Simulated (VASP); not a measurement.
# Ta2O5 (Pbam) in VASP: single point with PBE0

Aim: the single point of Ta2O5 with PBE0.

Everything below comes from runs of VASP 6.6.1. Logs are shortened: lines on timing, memory, paths and dates and some standing lists are left out, and cuts for length are marked.

### 1 The cell of the first run

It takes space group Pbam (No. 55, orthorhombic). The conventional cell has a = 5.702 Å, b = 11.985 Å, c = 3.570 Å, α = 90.00°, β = 90.00°, γ = 90.00°. Ta (site symmetry m) has 5 O at 1.81 to 2.04 Å within 2.4 Å. Within 2.5 Å of O (site symmetry m) lie 2 Ta at 1.92 Å. Within 2.4 Å of O (site symmetry m) lie 2 Ta at 1.81 to 2.04 Å. O (site symmetry 2/m) has 2 Ta at 1.91 Å within 2.5 Å.

### 2 Single point, PBE0

Contents of POSCAR:

```
Ta2O5
1.0
    0.0000000000     11.9846651819      3.5696847681
    5.7020527302      0.0000000000      3.5696847681
    5.7020527302     11.9846651819      0.0000000000
Ta O
8 20
Direct
    0.1032942747      0.3967057253      0.7540542389
    0.6032942747      0.8967057253      0.2540542389
    0.3967057253      0.1032942747      0.7459457611
    0.8967057253      0.6032942747      0.2459457611
    0.2459457611      0.2540542389      0.3967057253
    0.7459457611      0.7540542389      0.8967057253
    0.2540542389      0.2459457611      0.1032942747
    0.7540542389      0.7459457611      0.6032942747
    0.3109574108      0.6890425892      0.5726589878
    0.8109574108      0.1890425892      0.0726589878
    0.1890425892      0.8109574108      0.9273410122
    0.6890425892      0.3109574108      0.4273410122
    0.4273410122      0.5726589878      0.1890425892
    0.9273410122      0.0726589878      0.6890425892
    0.0726589878      0.9273410122      0.3109574108
    0.5726589878      0.4273410122      0.8109574108
    0.4188198216      0.0811801784      0.3141786107
    0.9188198216      0.5811801784      0.8141786107
    0.0811801784      0.4188198216      0.1858213893
    0.5811801784      0.9188198216      0.6858213893
    0.1858213893      0.3141786107      0.5811801784
    0.6858213893      0.8141786107      0.0811801784
    0.3141786107      0.1858213893      0.9188198216
    0.8141786107      0.6858213893      0.4188198216
    0.2500000000      0.2500000000      0.7500000000
    0.7500000000      0.7500000000      0.2500000000
    0.2500000000      0.2500000000      0.2500000000
    0.7500000000      0.7500000000      0.7500000000
```

Contents of INCAR.step1:

```
SYSTEM = Ta2O5
PREC = Accurate
ENCUT = 520
EDIFF = 1E-5
ISMEAR = 0
SIGMA = 0.01
LREAL = .FALSE.
LASPH = .TRUE.
NELM = 120
ALGO = Normal
ISIF = 2
LWAVE = .TRUE.
LCHARG = .FALSE.
GGA = PE
NBANDS = 124
GGA_COMPAT = .FALSE.
```

Contents of INCAR.step2:

```
SYSTEM = Ta2O5
PREC = Accurate
ENCUT = 520
EDIFF = 1E-6
ISMEAR = 0
SIGMA = 0.01
LREAL = .FALSE.
LASPH = .TRUE.
NELM = 120
ALGO = Normal
ISIF = 2
LWAVE = .FALSE.
LCHARG = .FALSE.
GGA = PE
LHFCALC = .TRUE.
AEXX = 0.25
PRECFOCK = Fast
ISTART = 1
NBANDS = 124
GGA_COMPAT = .FALSE.
```

Contents of KPOINTS:

```
regular mesh
0
G
  1 1 1
  0 0 0
```

Potentials or basis: VASP PAW PBE potentials, release 64 (Ta_pv, O).

Launch:

```bash
cat potpaw_PBE.64/Ta_pv/POTCAR potpaw_PBE.64/O/POTCAR > POTCAR
cp INCAR.step1 INCAR
mpirun -np 1 vasp_gam > vasp.out
cp INCAR.step2 INCAR
mpirun -np 1 vasp_gam > vasp.out
```

OUTCAR:

```text
SYSTEM = Ta2O5
   PREC = Accurate
   ENCUT = 520
   EDIFF = 1E-6
   ISMEAR = 0
   LREAL = .FALSE.
   LASPH = .TRUE.
   NELM = 120
   ISIF = 2
   GGA = PE
   LHFCALC = .TRUE.
   AEXX = 0.25
   PRECFOCK = Fast
   ISTART = 1

 ion  position               nearest neighbor table
   1  0.103  0.397  0.754-  21 1.81  25 1.91   9 1.92  10 1.92  18 2.04   2 3.57   2 3.57
   2  0.603  0.897  0.254-  22 1.81  26 1.91   9 1.92  10 1.92  17 2.04   1 3.57   1 3.57
   3  0.397  0.103  0.746-  23 1.81  25 1.91  11 1.92  12 1.92  20 2.04   4 3.57   4 3.57
   4  0.897  0.603  0.246-  24 1.81  26 1.91  11 1.92  12 1.92  19 2.04   3 3.57   3 3.57
   5  0.246  0.254  0.397-  17 1.81  27 1.91  13 1.92  14 1.92  21 2.04   6 3.57   6 3.57
   6  0.746  0.754  0.897-  18 1.81  28 1.91  13 1.92  14 1.92  22 2.04   5 3.57   5 3.57
   7  0.254  0.246  0.103-  19 1.81  27 1.91  15 1.92  16 1.92  23 2.04   8 3.57   8 3.57
   8  0.754  0.746  0.603-  20 1.81  28 1.91  15 1.92  16 1.92  24 2.04   7 3.57   7 3.57
   9  0.311  0.689  0.573-   1 1.92   2 1.92
  10  0.811  0.189  0.073-   1 1.92   2 1.92
  11  0.189  0.811  0.927-   3 1.92   4 1.92
  12  0.689  0.311  0.427-   3 1.92   4 1.92
  13  0.427  0.573  0.189-   5 1.92   6 1.92
  14  0.927  0.073  0.689-   5 1.92   6 1.92
[... 12 lines left out ...]
  27  0.250  0.250  0.250-   5 1.91   7 1.91
  28  0.750  0.750  0.750-   6 1.91   8 1.91

  LATTYP: Found a face centered orthorhombic cell.
 ALAT       =     7.1393695362
 B/A-ratio  =     1.5973546967
 C/A-ratio  =     3.3573455250

  Lattice vectors:

 A1 = (   5.7020527302,  11.9846651819,   0.0000000000)
 A2 = (   0.0000000000,  11.9846651819,   3.5696847681)
 A3 = (   5.7020527302,   0.0000000000,   3.5696847681)

Analysis of symmetry for initial positions (statically):
=====================================================================
 Subroutine PRICEL returns following result:

  LATTYP: Found a simple orthorhombic cell.
 ALAT       =     3.5696847681
 B/A-ratio  =     1.5973546967
 C/A-ratio  =     3.3573455250

  Lattice vectors:

 A1 = (   0.0000000000,   0.0000000000,  -3.5696847681)
 A2 = (  -5.7020527302,   0.0000000000,   0.0000000000)
 A3 = (   0.0000000000,  11.9846651819,   0.0000000000)

   2 primitive cells build up your supercell.

 Routine SETGRP: Setting up the symmetry group for a
 face centered orthorhombic supercell.

 Subroutine GETGRP returns: Found  8 space group operations
 (whereof  4 operations were pure point group operations)
 out of a pool of  8 trial point group operations.

The static configuration has the point symmetry C_2h.
 The point group associated with its full space group is D_2h.

Analysis of symmetry for dynamics (positions and initial velocities):
=====================================================================
 Subroutine PRICEL returns following result:

  LATTYP: Found a simple orthorhombic cell.
 ALAT       =     3.5696847681
 B/A-ratio  =     1.5973546967
 C/A-ratio  =     3.3573455250

  Lattice vectors:

 A1 = (   0.0000000000,   0.0000000000,  -3.5696847681)
 A2 = (  -5.7020527302,   0.0000000000,   0.0000000000)
 A3 = (   0.0000000000,  11.9846651819,   0.0000000000)

   2 primitive cells build up your supercell.

 Routine SETGRP: Setting up the symmetry group for a
 face centered orthorhombic supercell.

 Subroutine GETGRP returns: Found  8 space group operations
 (whereof  4 operations were pure point group operations)
 out of a pool of  8 trial point group operations.

The dynamic configuration has the point symmetry C_2h.
 The point group associated with its full space group is D_2h.

 Subroutine INISYM returns: Found  8 space group operations
 (whereof  4 operations are pure point group operations),
 and found     2 'primitive' translations

----------------------------------------------------------------------------------------

                                     Primitive cell

  volume of cell :     243.9422

  direct lattice vectors                    reciprocal lattice vectors
     0.000000000  0.000000000 -3.569684768     0.000000000  0.000000000 -0.280136781
    -5.702052730  0.000000000  0.000000000    -0.175375439  0.000000000  0.000000000
     0.000000000 11.984665182  0.000000000     0.000000000  0.083439961  0.000000000

  length of vectors
     3.569684768  5.702052730 11.984665182     0.280136781  0.175375439  0.083439961

  position of ions in fractional coordinates (direct lattice)
     0.500000000  0.849240036  0.857348514
     0.500000000  0.150759964  0.142651486
     0.500000000  0.349240036  0.642651486
     0.500000000  0.650759964  0.357348514
     0.000000000  0.738298423  0.883616399
     0.000000000  0.261701577  0.116383601
     0.000000000  0.238298423  0.616383601
     0.000000000  0.761701577  0.383616399
     0.500000000  0.604641211  0.732998432
     0.500000000  0.395358789  0.267001568
     0.500000000  0.104641211  0.767001568
     0.500000000  0.895358789  0.232998432
     0.500000000  1.000000000  0.000000000
     0.500000000  0.500000000  0.500000000

  ion indices of the primitive-cell ions
   primitive index   ion index
                 1           1
                 2           3
                 3           5
                 4           7
                 5           9
                 6          11
                 7          14
                 8          16
                 9          18
                10          19
                11          21
                12          23
                13          25
                14          28

----------------------------------------------------------------------------------------

 KPOINTS: regular mesh

Automatic generation of k-mesh.
 Grid dimensions read from file:
 generate k-points for:    1    1    1

 Generating k-lattice:

  Cartesian coordinates                     Fractional coordinates (reciprocal lattice)
    -0.087687719  0.041719981  0.140068390     1.000000000 -0.000000000  0.000000000
     0.087687719 -0.041719981  0.140068390    -0.000000000  1.000000000  0.000000000
     0.087687719  0.041719981 -0.140068390     0.000000000  0.000000000  1.000000000

  Length of vectors
     0.170437223  0.170437223  0.170437223

  Shift w.r.t. Gamma in fractional coordinates (k-lattice)
     0.000000000  0.000000000  0.000000000

 Subroutine IBZKPT returns following result:
 ===========================================

 Found      1 irreducible k-points:

 Following reciprocal coordinates:
            Coordinates               Weight
  0.000000  0.000000  0.000000      1.000000
   k-points           NKPTS =      1   k-points in BZ     NKDIM =      1   number of bands    NBANDS=    124
   number of dos      NEDOS =    301   number of ions     NIONS =     28
   total plane-waves  NPLWV = 480000
   dimension x,y,z NGX =    96 NGY =   50 NGZ =  100
   dimension x,y,z NGXF=   192 NGYF=  100 NGZF=  200
   ions per type =               8  20
   NGX,Y,Z   is equivalent  to a cutoff of  12.76, 12.36, 12.53 a.u.
   NGXF,Y,Z  is equivalent  to a cutoff of  25.53, 24.71, 25.05 a.u.
 SYSTEM =  Ta2O5
   PREC   = accura    normal or accurate (medium, high low for compatibility)
   ISTART =      1    job   : 0-new  1-cont  2-samecut
   ICHARG =      0    charge: 1-file 2-atom 10-const
   ISPIN  =      1    spin polarized calculation?
   LNONCOLLINEAR =      F non collinear calculations
   LSORBIT =      F    spin-orbit coupling
   LASPH  =      T    aspherical Exc in radial PAW
   ENCUT  =  520.0 eV  38.22 Ry    6.18 a.u.  23.25 12.51 24.68*2*pi/ulx,y,z
   NELM   =    120;   NELMIN=  2; NELMDL=  0     # of ELM steps
   EDIFF  = 0.1E-05   stopping-criterion for ELM
   LREAL  =      F    real-space projection
   EDIFFG = 0.1E-04   stopping-criterion for IOM
   NSW    =      0    number of steps for IOM
   IBRION =     -1    ionic relax: 0-MD 1-quasi-New 2-CG
   NFREE  =      0    steps in history (QN), initial steepest desc. (CG)
   ISIF   =      2    stress and relaxation
   ISYM   =      3    0-nonsym 1-usesym 2-fastsym
   POTIM  = 0.5000    time-step for ionic-motion
   TEBEG  =    0.0;   TEEND  =   0.0 temperature during run
   PSTRESS=    0.0 pullay stress
   NELECT =     208.0000    total number of electrons
   NUPDOWN=      -1.0000    fix difference up-down
   EMIN   =  10.00;   EMAX   =-10.00  energy-range for DOS
   EFERMI =   0.00;   METHOD = LEGACY
   ISMEAR =     0;   SIGMA  =   0.01  broadening in eV -4-tet -1-fermi 0-gaus
   EFERMI_NEDOS =   21; number of points for ismear=-14 and -15
   IALGO  =     38    algorithm
   IMIX   =      1    mixing-type and parameters
     AMIX     =   0.40;   BMIX     =  1.00
     AMIX_MAG =   1.60;   BMIX_MAG =  1.00
  volume/ion in A,a.u.               =      17.42       117.59
  Fermi-wavevector in a.u.,A,eV,Ry     =   1.232131  2.328390 20.655647  1.518147
  Thomas-Fermi vector in A             =   2.366913
   LORBIT       =      0    0 simple, 1 ext, 2 COOP (PROOUT), +10 PAW based schemes
   GGA     = PE    functional components
   LHFCALC =     T    Hartree Fock is set to
   PRECFOCK=fast      Normal, Fast or Accurate (Low or Medium for compatibility)
   ENCUT4O =  -1.0   cutoff for four orbital integrals eV
   NKREDX  =     1    reduce k-point grid by
   NKREDY  =     1    reduce k-point grid by
   NKREDZ  =     1    reduce k-point grid by
   AEXX    =    0.2500 exact exchange contribution
   HFSCREEN=    0.0000 screening length (either q_TF or 0.3 A-1)
   HFSCREENC=   0.0000 screening length for correlation (either q_TF or 0.3 A-1)
   ENCUTFOCK=  -1.0 apply spherical cutoff to Coloumb kernel
   IVDW    =     0    specifies the selected vdW correction
   LEPSILON=     F    determine dielectric tensor
   LRPA    =     F    only Hartree local field effects (RPA)
 non-spin polarized calculation
 Gauss-broadening in eV      SIGMA  =   0.01
  energy-cutoff  :      520.00
  volume of cell :      487.88
 maximum number of plane-waves:      6579
 NGX is ok and might be reduce to    96
  NGX = 48; NGY = 28; NGZ = 54

 number of electron     207.9999986 magnetization

 Free energy of the ion-electron system (eV)
  ---------------------------------------------------
  ext. energy  EPLUGINS =         0.00000000
  ---------------------------------------------------
  free energy    TOTEN  =      -351.07322469 eV

  energy without entropy =     -351.07322469  energy(sigma->0) =     -351.07322469

 E-fermi :  -2.2058     XC(G=0):  -6.6786

 val. band max:       -2.2781778874   @ k =   0.0000   0.0000   0.0000
 cond. band min:       3.3421010108   @ k =   0.0000   0.0000   0.0000
 fundamental gap:      5.6202788983
 Fermi energy:        -2.2057944009

 k-point     1 :       0.0000    0.0000    0.0000
  band No.  band energies     occupation
      1     -38.2269      2.00000
      2     -38.2222      2.00000
      3     -38.1960      2.00000
      4     -38.1936      2.00000
      5     -38.1936      2.00000
      6     -38.1934      2.00000
[... 108 lines left out ...]
    115       4.8884      0.00000
    116       4.8884      0.00000
 [bands above 116 left out]

------------------------ aborting loop because EDIFF is reached ----------------------------------------

  FORCE on cell =-STRESS in cart. coord.  units (eV):
  Direction    XX          YY          ZZ          XY          YZ          ZX
  --------------------------------------------------------------------------------------
  -------------------------------------------------------------------------------------
  Total       -5.9894269     -5.5897207      1.1729986      0.0000000      0.0000000      0.0000000
  in kB      -19.6688448    -18.3562387      3.8520427      0.0000000      0.0000000      0.0000000
  external PRESSURE =     -11.3910136 kB  Pullay stress =       0.0000000 kB

 VOLUME and BASIS-vectors are now :
 -----------------------------------------------------------------------------
  energy-cutoff  :      520.00
  volume of cell :      487.88
      direct lattice vectors                 reciprocal lattice vectors
     0.000000000 11.984665182  3.569684768    -0.087687719  0.041719981  0.140068390
     5.702052730  0.000000000  3.569684768     0.087687719 -0.041719981  0.140068390
     5.702052730 11.984665182  0.000000000     0.087687719  0.041719981 -0.140068390

 POSITION                                       TOTAL-FORCE (eV/Angst)
 -----------------------------------------------------------------------------------
      6.56169     10.27503      1.78484         0.796656      0.235743     -0.000000
      6.56169     10.27503      5.35453         0.796656      0.235743     -0.000000
      4.84241     13.69430      1.78484        -0.796656     -0.235743     -0.000000
      4.84241     13.69430      5.35453        -0.796656     -0.235743     -0.000000
      3.71067      7.70196      1.78484         0.796656     -0.235743     -0.000000
      9.41272     19.68663      5.35453         0.796656     -0.235743     -0.000000
[... 20 lines left out ...]
      2.85103      5.99233      1.78484         0.000000     -0.000000      0.000000
      8.55308     17.97700      5.35453         0.000000     -0.000000     -0.000000
 -----------------------------------------------------------------------------------
    total drift:                                0.000005      0.000000     -0.000000

  FREE ENERGIE OF THE ION-ELECTRON SYSTEM (eV)
  ---------------------------------------------------
  free  energy   TOTEN  =      -351.0732246928 eV

  energy  without entropy=     -351.0732246928  energy(sigma->0) =     -351.07322469
```

Wall time 18 min (1 thread of Oxide Virtual Turin-like, shared host); peak memory 0.9 GiB.

Results:

```yaml
Free_energy: -351.0732 eV
Pressure: -1.1 GPa
Largest_force: 0.910 eV/Å
```

Forces in eV/Å, atoms in the order of the input:
```
Ta   0.797  0.236  0.000
Ta   0.797  0.236  0.000
Ta  -0.797 -0.236  0.000
Ta  -0.797 -0.236  0.000
Ta   0.797 -0.236  0.000
Ta   0.797 -0.236  0.000
Ta  -0.797  0.236  0.000
Ta  -0.797  0.236  0.000
O   -0.826 -0.382  0.000
O   -0.826 -0.382  0.000
O    0.826  0.382  0.000
O    0.826  0.382  0.000
O   -0.826  0.382  0.000
O   -0.826  0.382  0.000
O    0.826 -0.382  0.000
O    0.826 -0.382  0.000
O   -0.014  0.020  0.000
O   -0.014  0.020  0.000
O    0.014 -0.020  0.000
O    0.014 -0.020  0.000
O   -0.014 -0.020  0.000
O   -0.014 -0.020  0.000
O    0.014  0.020  0.000
O    0.014  0.020  0.000
O    0.000  0.000  0.000
O    0.000  0.000  0.000
O    0.000  0.000  0.000
O    0.000  0.000  0.000
```

Stress tensor (GPa, compression positive):
```
-1.97  0.00  0.00
 0.00 -1.84  0.00
 0.00  0.00  0.39
```

Levels at points of the mesh, in eV from the Fermi level:
```tsv
k point	band 101	band 102	band 103	band 104	band 105	band 106	band 107	band 108
(0.00, 0.00, 0.00)	-0.73	-0.41	-0.07	-0.07	5.55	5.56	5.90	6.85
```

Caveat: the k points lie up to 1.07 Å⁻¹ apart, too coarse for converged energies, forces and pressures; the PAW data sets were made with another functional, which shifts forces and pressure a little; spin-orbit coupling is left out, which moves the levels of the heavy elements.
